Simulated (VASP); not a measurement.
# MnSb: structure and properties in VASP, part 5 of 6

Aim: relax MnSb, then compute properties on the relaxed cell. The start is a cell from a database of measured crystal structures.

VASP 6.6.1, plane waves and PAW; the level of theory is named at each step.

Still holding for the runs below: The magnetic order is the lowest of the few collinear ones that converged above; longer or canted patterns were not tried. The k-mesh is coarse for a metal.

So far, largest spin moment in the PAW sphere (μB): step 2 (magnetic order: ferromagnetic) 3.77; step 4 (magnetic order: antiferromagnetic, q = (0, 0, 1/2)) 3.79; step 5 (magnetic order: antiferromagnetic, q = (1/2, 1/2, 1/2)) 3.77; step 6 (magnetic order: antiferromagnetic, q = (1/2, 1/2, 0)) 3.70; step 8 (relaxing cell and atoms (SCAN)) 3.74. The relaxed cell has a = 4.130, c = 5.653 Å (conventional setting).

### 11. Bands along the symmetry lines (SCAN)

Level of this step: SCAN, spin-polarised from a ferromagnetic start; plane waves and PAW (Mn_pv, Sb) (VASP).

The mesh alone shows little of the dispersion and can miss band extrema, so KPOINTS_OPT adds a path through the symmetry points after the self-consistent cycle.

INCAR

```
SYSTEM = MnSb
PREC = Accurate
ENCUT = 400
EDIFF = 1E-06
NELM = 100
ISMEAR = 0
SIGMA = 0.05
LREAL = .FALSE.
ALGO = Normal
METAGGA = SCAN
LASPH = .TRUE.
NBANDS = 39
ISPIN = 2
MAGMOM = 3.743 3.743 -0.153 -0.153
LMAXMIX = 4
LORBIT = 11
LWAVE = .FALSE.
LCHARG = .FALSE.
KPAR = 8
```

POSCAR

```
MnSb
1.0
    4.1298256902      0.0000000000      0.0000000000
   -2.0649128451      3.5765339609      0.0000000000
    0.0000000000      0.0000000000      5.6532159065
Mn Sb
2 2
Direct
    0.0000000000      0.0000000000      0.0000000000
    0.0000000000      0.0000000000      0.5000000000
    0.3333333333      0.6666666667      0.2500000000
    0.6666666667      0.3333333333      0.7500000000
```

KPOINTS

```
Automatic mesh
0
Gamma
6 6 4
0 0 0
```

KPOINTS_OPT

```
Line mode
16
Line-mode
Reciprocal
  0.00000000   0.00000000   0.00000000 GAMMA
  0.50000000   0.00000000   0.00000000 M

  0.50000000   0.00000000   0.00000000 M
  0.33333333   0.33333333   0.00000000 K

  0.33333333   0.33333333   0.00000000 K
  0.00000000   0.00000000   0.00000000 GAMMA

  0.00000000   0.00000000   0.00000000 GAMMA
  0.00000000   0.00000000   0.50000000 A

  0.00000000   0.00000000   0.50000000 A
  0.50000000   0.00000000   0.50000000 L

  0.50000000   0.00000000   0.50000000 L
  0.33333333   0.33333333   0.50000000 H

  0.33333333   0.33333333   0.50000000 H
  0.00000000   0.00000000   0.50000000 A

  0.50000000   0.00000000   0.50000000 L
  0.50000000   0.00000000   0.00000000 M

  0.33333333   0.33333333   0.00000000 K
  0.33333333   0.33333333   0.50000000 H
```

PAW data sets: Mn_pv and Sb (PBE family, release 64).

Run with:

```sh
$ mpirun -np 8 vasp_std
```

What it wrote:

```text
[... set-up lines as in an earlier step ...]
 entering main loop
       N       E                     dE             d eps       ncg     rms          rms(c)
DAV:   1     0.221536687152E+03    0.22154E+03   -0.16001E+04  3580   0.786E+02
DAV:   2    -0.100760196024E+03   -0.32230E+03   -0.30444E+03  3357   0.267E+02
DAV:   3    -0.118543916227E+03   -0.17784E+02   -0.17463E+02  3841   0.725E+01
DAV:   4    -0.118820294927E+03   -0.27638E+00   -0.27607E+00  3713   0.915E+00
DAV:   5    -0.118826899698E+03   -0.66048E-02   -0.66046E-02  3680   0.143E+00    0.149E+01
DAV:   6    -0.113755535727E+03    0.50714E+01   -0.17904E+01  3549   0.407E+01    0.186E+01
DAV:   7    -0.112110213524E+03    0.16453E+01   -0.41472E+00  3452   0.202E+01    0.558E+00
DAV:   8    -0.112263307854E+03   -0.15309E+00   -0.48042E-01  3332   0.403E+00    0.379E+00
DAV:   9    -0.112238167625E+03    0.25140E-01   -0.34659E-01  3381   0.397E+00    0.205E+00
DAV:  10    -0.112275598768E+03   -0.37431E-01   -0.72153E-02  3563   0.176E+00    0.871E-01
DAV:  11    -0.112286175376E+03   -0.10577E-01   -0.12985E-02  3572   0.717E-01    0.277E-01
DAV:  12    -0.112285840090E+03    0.33529E-03   -0.33074E-03  3395   0.300E-01    0.160E-01
DAV:  13    -0.112285985256E+03   -0.14517E-03   -0.76453E-04  3556   0.140E-01    0.763E-02
DAV:  14    -0.112285952052E+03    0.33203E-04   -0.46365E-04  3402   0.114E-01    0.331E-02
DAV:  15    -0.112285897664E+03    0.54388E-04   -0.13954E-04  3493   0.583E-02    0.907E-03
DAV:  16    -0.112285917059E+03   -0.19394E-04   -0.22306E-05  3633   0.250E-02    0.558E-03
DAV:  17    -0.112285914362E+03    0.26961E-05   -0.43717E-06  3584   0.102E-02    0.192E-03
DAV:  18    -0.112285919270E+03   -0.49071E-05   -0.73937E-07  2617   0.418E-03    0.889E-04
DAV:  19    -0.112285919185E+03    0.84656E-07   -0.17272E-07  2054   0.197E-03
   1 F= -.11228592E+03 E0= -.11228530E+03  d E =-.124185E-02  mag=     7.3185
 Start KPOINTS_OPT (optional k-point list driver)
k-point batch [1-21\144]
       N       E                     dE             ncg
DAV:   1    -0.152172435400E+04   -0.13828E+05     3572
DAV:   2    -0.817465172334E+04   -0.66529E+04     3383
DAV:   3    -0.853555088230E+04   -0.36090E+03     3853
DAV:   4    -0.854123150176E+04   -0.56806E+01     3733
DAV:   5    -0.854138697454E+04   -0.15547E+00     3686
DAV:   6    -0.854139431746E+04   -0.73429E-02     3862
DAV:   7    -0.854139479214E+04   -0.47468E-03     3980
DAV:   8    -0.854139480879E+04   -0.16642E-04     3211
DAV:   9    -0.854139480959E+04   -0.80473E-06     2303
[...]
k-point batch [127-144\144]
       N       E                     dE             ncg
DAV:   1     0.144678463466E+04   -0.20274E+05     3096
DAV:   2    -0.421845526928E+04   -0.56652E+04     2967
DAV:   3    -0.452876278024E+04   -0.31031E+03     3282
DAV:   4    -0.453369598206E+04   -0.49332E+01     3250
DAV:   5    -0.453383033233E+04   -0.13435E+00     3279
DAV:   6    -0.453383685497E+04   -0.65226E-02     3400
DAV:   7    -0.453383721846E+04   -0.36349E-03     3416
DAV:   8    -0.453383722992E+04   -0.11459E-04     2751
DAV:   9    -0.453383723052E+04   -0.60050E-06     2128
```

Elapsed: 3 min, on 8 MPI ranks of AMD EPYC 9R45, shared host; peak memory 2.4 GiB.

From OUTCAR (step 11):

```text
   k-points           NKPTS =     21   k-points in BZ     NKDIM =     21   number of bands    NBANDS=     39

   NELECT =      36.0000    total number of electrons

 E-fermi :   8.0962

 k-point     3 :       0.3333    0.0000    0.0000
  band No.  band energies     occupation
    ...
     18       5.2076      1.00000
     19       5.3215      1.00000
     20       6.1022      1.00000
     21       6.2748      1.00000
     22       7.3867      1.00000
     23       9.1049      0.00000
     24      10.9860      0.00000
     25      11.6902      0.00000
     26      12.9700      0.00000
     27      13.1049      0.00000
    ...

  Total        0.0174390      0.0174390      0.0098796     -0.0000000     -0.0000000     -0.0000000
  in kB        0.3346125      0.3346125      0.1895654     -0.0000000     -0.0000000     -0.0000000
  external PRESSURE =       0.2862635 kB  Pullay stress =       0.0000000 kB

 POSITION                                       TOTAL-FORCE (eV/Angst)
 -----------------------------------------------------------------------------------
      0.00000      0.00000      0.00000         0.000000     -0.000000      0.000000
      0.00000      0.00000      2.82661         0.000000     -0.000000      0.000000
     -0.00000      2.38436      1.41330         0.000000     -0.000000     -0.000000
      2.06491      1.19218      4.23991        -0.000000      0.000000      0.000000
 -----------------------------------------------------------------------------------
    total drift:                               -0.000000      0.000000     -0.000000

  FREE ENERGIE OF THE ION-ELECTRON SYSTEM (eV)
  ---------------------------------------------------
  free  energy   TOTEN  =      -112.2859191849 eV

  energy  without entropy=     -112.2846773379  energy(sigma->0) =     -112.28529826

[... 21 parts as in an earlier step ...]

[... 2 further parts left out ...]
```

Spin-orbit coupling is off here; with elements this heavy it splits and shifts levels by tenths of an eV or more.

Numbers from this step:

* bands: 39
* pressure: 0.02863 GPa

Spin up. Electronic bands along the path, in eV, zero at the Fermi level; # counts the bands kept:

| point | #11 | #12 | #13 | #14 | #15 | #16 | #17 | #18 |
| --- | --- | --- | --- | --- | --- | --- | --- | --- |
| Γ | -1.31 | 0.24 | 0.24 | 1.94 | 1.94 | 2.72 | 2.94 | 4.29 |
| 0.53 of the way | -2.72 | -1.58 | -1.50 | -0.14 | 1.63 | 2.78 | 3.84 | 5.09 |
| M | -2.78 | -2.77 | -2.76 | -1.51 | 0.26 | 2.98 | 3.36 | 4.47 |
| 0.47 of the way | -2.88 | -2.78 | -2.44 | -0.90 | -0.03 | 1.29 | 2.79 | 4.38 |
| K | -2.78 | -2.50 | -1.26 | -1.26 | -0.27 | -0.27 | 2.00 | 6.69 |
| 0.47 of the way | -2.78 | -2.18 | -1.63 | 0.89 | 1.04 | 1.36 | 3.50 | 5.05 |
| Γ | -1.31 | 0.24 | 0.24 | 1.94 | 1.94 | 2.72 | 2.94 | 4.29 |
| 0.53 of the way | -1.49 | 0.75 | 0.75 | 1.05 | 1.85 | 1.85 | 3.49 | 4.86 |
| A | -0.89 | -0.89 | 1.47 | 1.47 | 1.47 | 1.47 | 4.50 | 4.50 |
| 0.47 of the way | -1.46 | -1.46 | 0.28 | 0.28 | 0.48 | 0.48 | 4.03 | 4.03 |
| L | -3.15 | -3.15 | -0.35 | -0.35 | 0.88 | 0.88 | 4.11 | 4.11 |
| 0.47 of the way | -2.99 | -2.99 | -1.62 | -1.62 | 2.22 | 2.22 | 4.71 | 4.71 |
| H | -2.56 | -2.56 | -2.56 | -2.56 | 3.00 | 3.00 | 5.87 | 5.87 |
| 0.53 of the way | -1.45 | -1.45 | -0.96 | -0.96 | 1.20 | 1.20 | 4.88 | 4.88 |
| A | -0.89 | -0.89 | 1.47 | 1.47 | 1.47 | 1.47 | 4.50 | 4.50 |
| jump to L | -3.15 | -3.15 | -0.35 | -0.35 | 0.88 | 0.88 | 4.11 | 4.11 |
| 0.53 of the way | -3.01 | -2.85 | -1.81 | -0.73 | 1.19 | 1.55 | 3.08 | 3.68 |
| M | -2.78 | -2.77 | -2.76 | -1.51 | 0.26 | 2.98 | 3.36 | 4.47 |
| jump to K | -2.78 | -2.50 | -1.26 | -1.26 | -0.27 | -0.27 | 2.00 | 6.69 |
| 0.53 of the way | -2.80 | -2.80 | -2.09 | -2.09 | 1.45 | 1.45 | 3.73 | 6.86 |
| H | -2.56 | -2.56 | -2.56 | -2.56 | 3.00 | 3.00 | 5.87 | 5.87 |

Of the projections kept (Mn, Sb), the largest for each band there; the rest of the weight can lie on other orbitals:

| point | #11 | #12 | #13 | #14 | #15 | #16 | #17 | #18 |
| --- | --- | --- | --- | --- | --- | --- | --- | --- |
| Γ | Mn 0.95 | Sb 0.73 | Sb 0.73 | Mn 0.51 | Mn 0.51 | Sb 0.96 | Sb 0.60 | Mn 0.60 |
| M | Mn 1.00 | Mn 0.99 | Sb 0.74 | Mn 0.81 | Mn 0.79 | Sb 0.60 | Mn 0.73 | Sb 0.53 |
| K | Mn 0.99 | Sb 0.59 | Mn 0.67 | Mn 0.67 | Mn 0.64 | Mn 0.64 | Mn 0.89 | Sb 0.58 |
| Γ | Mn 0.95 | Sb 0.73 | Sb 0.73 | Mn 0.51 | Mn 0.51 | Sb 0.96 | Sb 0.60 | Mn 0.60 |
| A | Sb 0.59 | Sb 0.59 | Sb 0.55 | Sb 0.55 | Sb 0.55 | Sb 0.55 | Mn 0.62 | Mn 0.62 |
| L | Mn 0.98 | Mn 0.98 | Mn 0.60 | Mn 0.60 | Mn 0.54 | Mn 0.54 | Sb 0.55 | Sb 0.55 |

Spin down. Electronic bands along the path, in eV, zero at the Fermi level; # counts the bands kept:

| point | #3 | #4 | #5 | #6 | #7 | #8 | #9 | #10 |
| --- | --- | --- | --- | --- | --- | --- | --- | --- |
| Γ | -2.79 | -0.75 | 0.19 | 0.19 | 0.37 | 0.37 | 0.72 | 0.72 |
| 0.53 of the way | -2.84 | -2.78 | -1.51 | -0.84 | -0.59 | 0.99 | 0.99 | 1.34 |
| M | -3.07 | -2.66 | -2.46 | -2.25 | -0.90 | 0.94 | 1.25 | 1.27 |
| 0.47 of the way | -3.45 | -2.95 | -2.39 | -2.32 | -0.23 | 1.03 | 1.22 | 1.26 |
| K | -3.74 | -2.53 | -2.53 | -2.43 | 0.11 | 1.03 | 1.12 | 1.12 |
| 0.47 of the way | -3.78 | -2.78 | -1.83 | -1.10 | -0.27 | 1.09 | 1.18 | 1.26 |
| Γ | -2.79 | -0.75 | 0.19 | 0.19 | 0.37 | 0.37 | 0.72 | 0.72 |
| 0.53 of the way | -2.52 | -0.92 | -0.92 | -0.71 | 0.57 | 0.57 | 1.38 | 1.38 |
| A | -1.87 | -1.87 | -1.87 | -1.87 | 1.00 | 1.00 | 1.00 | 1.00 |
| 0.47 of the way | -2.11 | -2.11 | -1.49 | -1.49 | 0.66 | 0.66 | 1.10 | 1.10 |
| L | -2.39 | -2.39 | -1.68 | -1.68 | 0.69 | 0.69 | 1.39 | 1.39 |
| 0.47 of the way | -3.37 | -3.37 | -1.35 | -1.35 | 0.77 | 0.77 | 1.33 | 1.33 |
| H | -4.60 | -4.60 | -1.24 | -1.24 | 0.84 | 0.84 | 1.26 | 1.26 |
| 0.53 of the way | -2.52 | -2.52 | -1.38 | -1.38 | 0.74 | 0.74 | 1.06 | 1.06 |
| A | -1.87 | -1.87 | -1.87 | -1.87 | 1.00 | 1.00 | 1.00 | 1.00 |
| jump to L | -2.39 | -2.39 | -1.68 | -1.68 | 0.69 | 0.69 | 1.39 | 1.39 |
| 0.53 of the way | -2.58 | -2.57 | -2.28 | -1.60 | -0.44 | 1.05 | 1.30 | 1.31 |
| M | -3.07 | -2.66 | -2.46 | -2.25 | -0.90 | 0.94 | 1.25 | 1.27 |
| jump to K | -3.74 | -2.53 | -2.53 | -2.43 | 0.11 | 1.03 | 1.12 | 1.12 |
| 0.53 of the way | -4.50 | -3.36 | -1.68 | -1.68 | 0.35 | 1.18 | 1.21 | 1.21 |
| H | -4.60 | -4.60 | -1.24 | -1.24 | 0.84 | 0.84 | 1.26 | 1.26 |

Of the projections kept (Mn, Sb), the largest for each band there; the rest of the weight can lie on other orbitals:

| point | #3 | #4 | #5 | #6 | #7 | #8 | #9 | #10 |
| --- | --- | --- | --- | --- | --- | --- | --- | --- |
| Γ | Mn 0.56 | Mn 0.97 | Sb 0.82 | Sb 0.82 | Mn 0.97 | Mn 0.97 | Mn 0.97 | Mn 0.97 |
| M | Sb 0.83 | Sb 0.81 | Mn 0.54 | Mn 0.64 | Mn 0.95 | Mn 0.98 | Mn 0.99 | Mn 1.00 |
| K | Sb 0.57 | Sb 0.66 | Sb 0.66 | Sb 0.68 | Mn 0.96 | Mn 0.93 | Mn 0.97 | Mn 0.97 |
| Γ | Mn 0.56 | Mn 0.97 | Sb 0.82 | Sb 0.82 | Mn 0.97 | Mn 0.97 | Mn 0.97 | Mn 0.97 |
| A | Mn 0.57 | Mn 0.57 | Mn 0.57 | Mn 0.57 | Mn 0.97 | Mn 0.97 | Mn 0.97 | Mn 0.97 |
| L | Sb 0.55 | Sb 0.55 | Mn 0.59 | Mn 0.59 | Mn 0.94 | Mn 0.94 | Mn 0.98 | Mn 0.98 |

There is no gap at this level.

(Part 5 of 6 ends here.)

[Lines on the potential files, build, host, timing and source positions are cut from VASP's logs without a mark.]

[Logs are printed without paths, hosts, clocks, repeated set-up lines and the standing remarks that a program may print on its own settings, such as how far it seeks lower states.]

[Hosts, paths, dates, database ids (printed as entryN), source tags and the programs' standing remarks are cut or masked in the printed files.]

[A measured line is paired with the nearest computed mode of its activity, which favours agreement.]

[In band tables of VASP the shares of atoms and orbitals are scaled to a sum of 1 inside the atoms' spheres.]
